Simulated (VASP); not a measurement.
# LaTl3 (Pm-3m) in VASP: further runs, part 2 of 2

VASP 6.6.1. Earlier steps stand in the parts before.

### Step 3. Electric field gradients, PBEsol (27.08 Å³/atom)

This run uses another cell than the first one, of 27.08 Å³/atom.

The input, INCAR:

```
SYSTEM = LaTl3
  PREC = Accurate
  ENCUT = 520
  EDIFF = 1E-8
  ISMEAR = -1
  SIGMA = 0.05
  LREAL = .False.
  LASPH = .True.
  NELM = 60
  ALGO = Normal
  ISIF = 2
  LWAVE = .False.
  LCHARG = .False.
  GGA = PS
  LEFG = .True.
  NBANDS = 33
```

The input, KPOINTS:

```
Automatic mesh
0
Gamma
  8 8 8
  0 0 0
```

The input, POSCAR:

```
LaTl3
1.0
    4.7667909758      0.0000000000      0.0000000000
    0.0000000000      4.7667909758      0.0000000000
    0.0000000000      0.0000000000      4.7667909758
La Tl
1 3
Direct
    0.0000000000      0.0000000000      0.0000000000
    0.0000000000      0.5000000000      0.5000000000
    0.5000000000      0.0000000000      0.5000000000
    0.5000000000      0.5000000000      0.0000000000
```

Potentials or basis: VASP PAW PBE potentials, release 64 (La, Tl_d).

The run is started by

```console
> cat potpaw_PBE.64/La/POTCAR potpaw_PBE.64/Tl_d/POTCAR > POTCAR
> mpirun -np 1 vasp_std > vasp.out
```

OUTCAR:

```text
SYSTEM = LaTl3
   PREC = Accurate
   ENCUT = 520
   EDIFF = 1E-8
   ISMEAR = -1
   LREAL = .False.
   LASPH = .True.
   NELM = 60
   ISIF = 2
   GGA = PS

 ion  position               nearest neighbor table
   1  0.000  0.000  0.000-   2 3.37   3 3.37   4 3.37   2 3.37   3 3.37   2 3.37   4 3.37   2 3.37
                             3 3.37   4 3.37   3 3.37   4 3.37
   2  0.000  0.500  0.500-   1 3.37   3 3.37   4 3.37   1 3.37   4 3.37   1 3.37   3 3.37   1 3.37
                             3 3.37   4 3.37   4 3.37   3 3.37
   3  0.500  0.000  0.500-   1 3.37   2 3.37   4 3.37   1 3.37   4 3.37   2 3.37   4 3.37   4 3.37
                             1 3.37   2 3.37   1 3.37   2 3.37
   4  0.500  0.500  0.000-   1 3.37   2 3.37   3 3.37   2 3.37   3 3.37   1 3.37   3 3.37   3 3.37
                             1 3.37   2 3.37   2 3.37   1 3.37

  LATTYP: Found a simple cubic cell.
 ALAT       =     4.7667909758

  Lattice vectors:

 A1 = (   4.7667909758,   0.0000000000,   0.0000000000)
 A2 = (   0.0000000000,   4.7667909758,   0.0000000000)
 A3 = (   0.0000000000,   0.0000000000,   4.7667909758)

Analysis of symmetry for initial positions (statically):
=====================================================================
 Subroutine PRICEL returns:
 Original cell was already a primitive cell.

 Routine SETGRP: Setting up the symmetry group for a
 simple cubic supercell.

 Subroutine GETGRP returns: Found 48 space group operations
 (whereof 48 operations were pure point group operations)
 out of a pool of 48 trial point group operations.

The static configuration has the point symmetry O_h .

Analysis of symmetry for dynamics (positions and initial velocities):
[... 1038 lines left out ...]
  FORCE on cell =-STRESS in cart. coord.  units (eV):
  Direction    XX          YY          ZZ          XY          YZ          ZX
  --------------------------------------------------------------------------------------
  -------------------------------------------------------------------------------------
  Total        0.5909127      0.5909127      0.5909127      0.0000000      0.0000000      0.0000000
  in kB        8.7408886      8.7408886      8.7408886      0.0000000      0.0000000      0.0000000
  external PRESSURE =       8.7408886 kB  Pullay stress =       0.0000000 kB

 VOLUME and BASIS-vectors are now :
 -----------------------------------------------------------------------------
  energy-cutoff  :      520.00
  volume of cell :      108.31
      direct lattice vectors                 reciprocal lattice vectors
     4.766790976  0.000000000  0.000000000     0.209784739  0.000000000  0.000000000
     0.000000000  4.766790976  0.000000000     0.000000000  0.209784739  0.000000000
     0.000000000  0.000000000  4.766790976     0.000000000  0.000000000  0.209784739

 POSITION                                       TOTAL-FORCE (eV/Angst)
 -----------------------------------------------------------------------------------
      0.00000      0.00000      0.00000         0.000000      0.000000      0.000000
      0.00000      2.38340      2.38340         0.000000      0.000000      0.000000
      2.38340      0.00000      2.38340         0.000000      0.000000      0.000000
      2.38340      2.38340      0.00000         0.000000      0.000000      0.000000
 -----------------------------------------------------------------------------------
    total drift:                                0.000000      0.000000      0.000000

  FREE ENERGIE OF THE ION-ELECTRON SYSTEM (eV)
  ---------------------------------------------------
  free  energy   TOTEN  =       -14.8589424049 eV

  energy  without entropy=      -14.8385768128  energy(sigma->0) =      -14.84875961

 Electric field gradients (V/A^2)
---------------------------------------------------------------------
 ion       V_xx      V_yy      V_zz      V_xy      V_xz      V_yz
---------------------------------------------------------------------
   1      -0.000     0.000     0.000    -0.000     0.000     0.000
   2     265.943  -132.972  -132.972    -0.000     0.000    -0.000
   3    -132.972   265.943  -132.972     0.000     0.000    -0.000
   4    -132.972  -132.972   265.943     0.000     0.000    -0.000
---------------------------------------------------------------------

 Electric field gradients after diagonalization (V/A^2)
 (convention: |V_zz| > |V_xx| > |V_yy|)
----------------------------------------------------------------------
 ion       V_xx      V_yy      V_zz     asymmetry (V_yy - V_xx)/ V_zz
----------------------------------------------------------------------
   1       0.000    -0.000     0.000      -0.727
   2    -132.972  -132.972   265.943       0.000
   3    -132.972  -132.972   265.943       0.000
   4    -132.972  -132.972   265.943       0.000
----------------------------------------------------------------------

           NMR quadrupolar parameters

 Cq : quadrupolar parameter    Cq=e*Q*V_zz/h
 eta: asymmetry parameters     (V_yy - V_xx)/ V_zz
 Q  : nuclear electric quadrupole moment in mb (millibarn)
----------------------------------------------------------------------
 ion       Cq(MHz)       eta       Q (mb)
----------------------------------------------------------------------
   1       0.000      -0.727       1.000
   2       0.643       0.000       1.000
   3       0.643       0.000       1.000
   4       0.643       0.000       1.000
----------------------------------------------------------------------
```

stdout:

```text
POSCAR found type information on POSCAR LaTl
 POSCAR found :  2 types and       4 ions
 scaLAPACK will be used
 -----------------------------------------------------------------------------
|                                                                             |
|                                                                             |
|     You enforced a specific xc type in the INCAR file but a different       |
|     I HOPE YOU KNOW WHAT YOU ARE DOING!                                     |
|                                                                             |
 -----------------------------------------------------------------------------

 LDA part: xc-table for (Slater+PW92), standard interpolation
 POSCAR, INCAR and KPOINTS ok, starting setup
 FFT: planning ... GRIDC
 FFT: planning ... GRID_SOFT
 FFT: planning ... GRID
 WAVECAR not read
 entering main loop
ion   1

ion   2

ion   3

ion   4
```

It took 4 min on 1 thread of Intel Xeon 8259CL, shared host; peak memory 0.29 GiB.

Results:

| Property | Result |
| --- | --- |
| Free energy | -14.8589 eV |
| Pressure | 0.9 GPa |
| Band gap on the k mesh | zero (bands 25 and 26 overlap by 1.55 eV) |
| Largest electric field gradient by atom | La +0.0; Tl +265.9 V/Å² |

Levels at points of the mesh, in eV from the Fermi level:
| k point | band 21 | band 22 | band 23 | band 24 | band 25 | band 26 | band 27 | band 28 | band 29 | band 30 |
| --- | --- | --- | --- | --- | --- | --- | --- | --- | --- | --- |
| (0.00, 0.00, 0.00) | -4.04 | -4.04 | -0.96 | -0.96 | -0.96 | 1.57 | 1.57 | 1.57 | 2.08 | 2.34 |
| (0.50, 0.00, 0.00) | -7.21 | -3.52 | -1.22 | -1.22 | -0.80 | 1.40 | 1.40 | 1.76 | 1.87 | 2.09 |
| (0.50, 0.50, 0.00) | -5.90 | -5.90 | -2.98 | -0.22 | -0.22 | 1.12 | 1.58 | 1.58 | 1.64 | 2.07 |
| (0.50, 0.50, 0.50) | -5.86 | -5.86 | -3.19 | -1.25 | -1.25 | -1.25 | 2.02 | 2.02 | 2.02 | 2.08 |

Electric field gradients, principal values (V/Å²):
| atom | least | middle | greatest (by size) |
| --- | --- | --- | --- |
| 1 La | 0.000 | 0.000 | 0.000 |
| 2 Tl | -132.972 | -132.972 | 265.943 |
| 3 Tl | -132.972 | -132.972 | 265.943 |
| 4 Tl | -132.972 | -132.972 | 265.943 |

Caveat: without QUAD_EFG the Cq values of the log hold for a quadrupole moment of 1 mb, not for the nuclei; the PAW data sets were made with another functional, which shifts forces and pressure a little; spin-orbit coupling is left out, which moves the levels of the heavy elements.
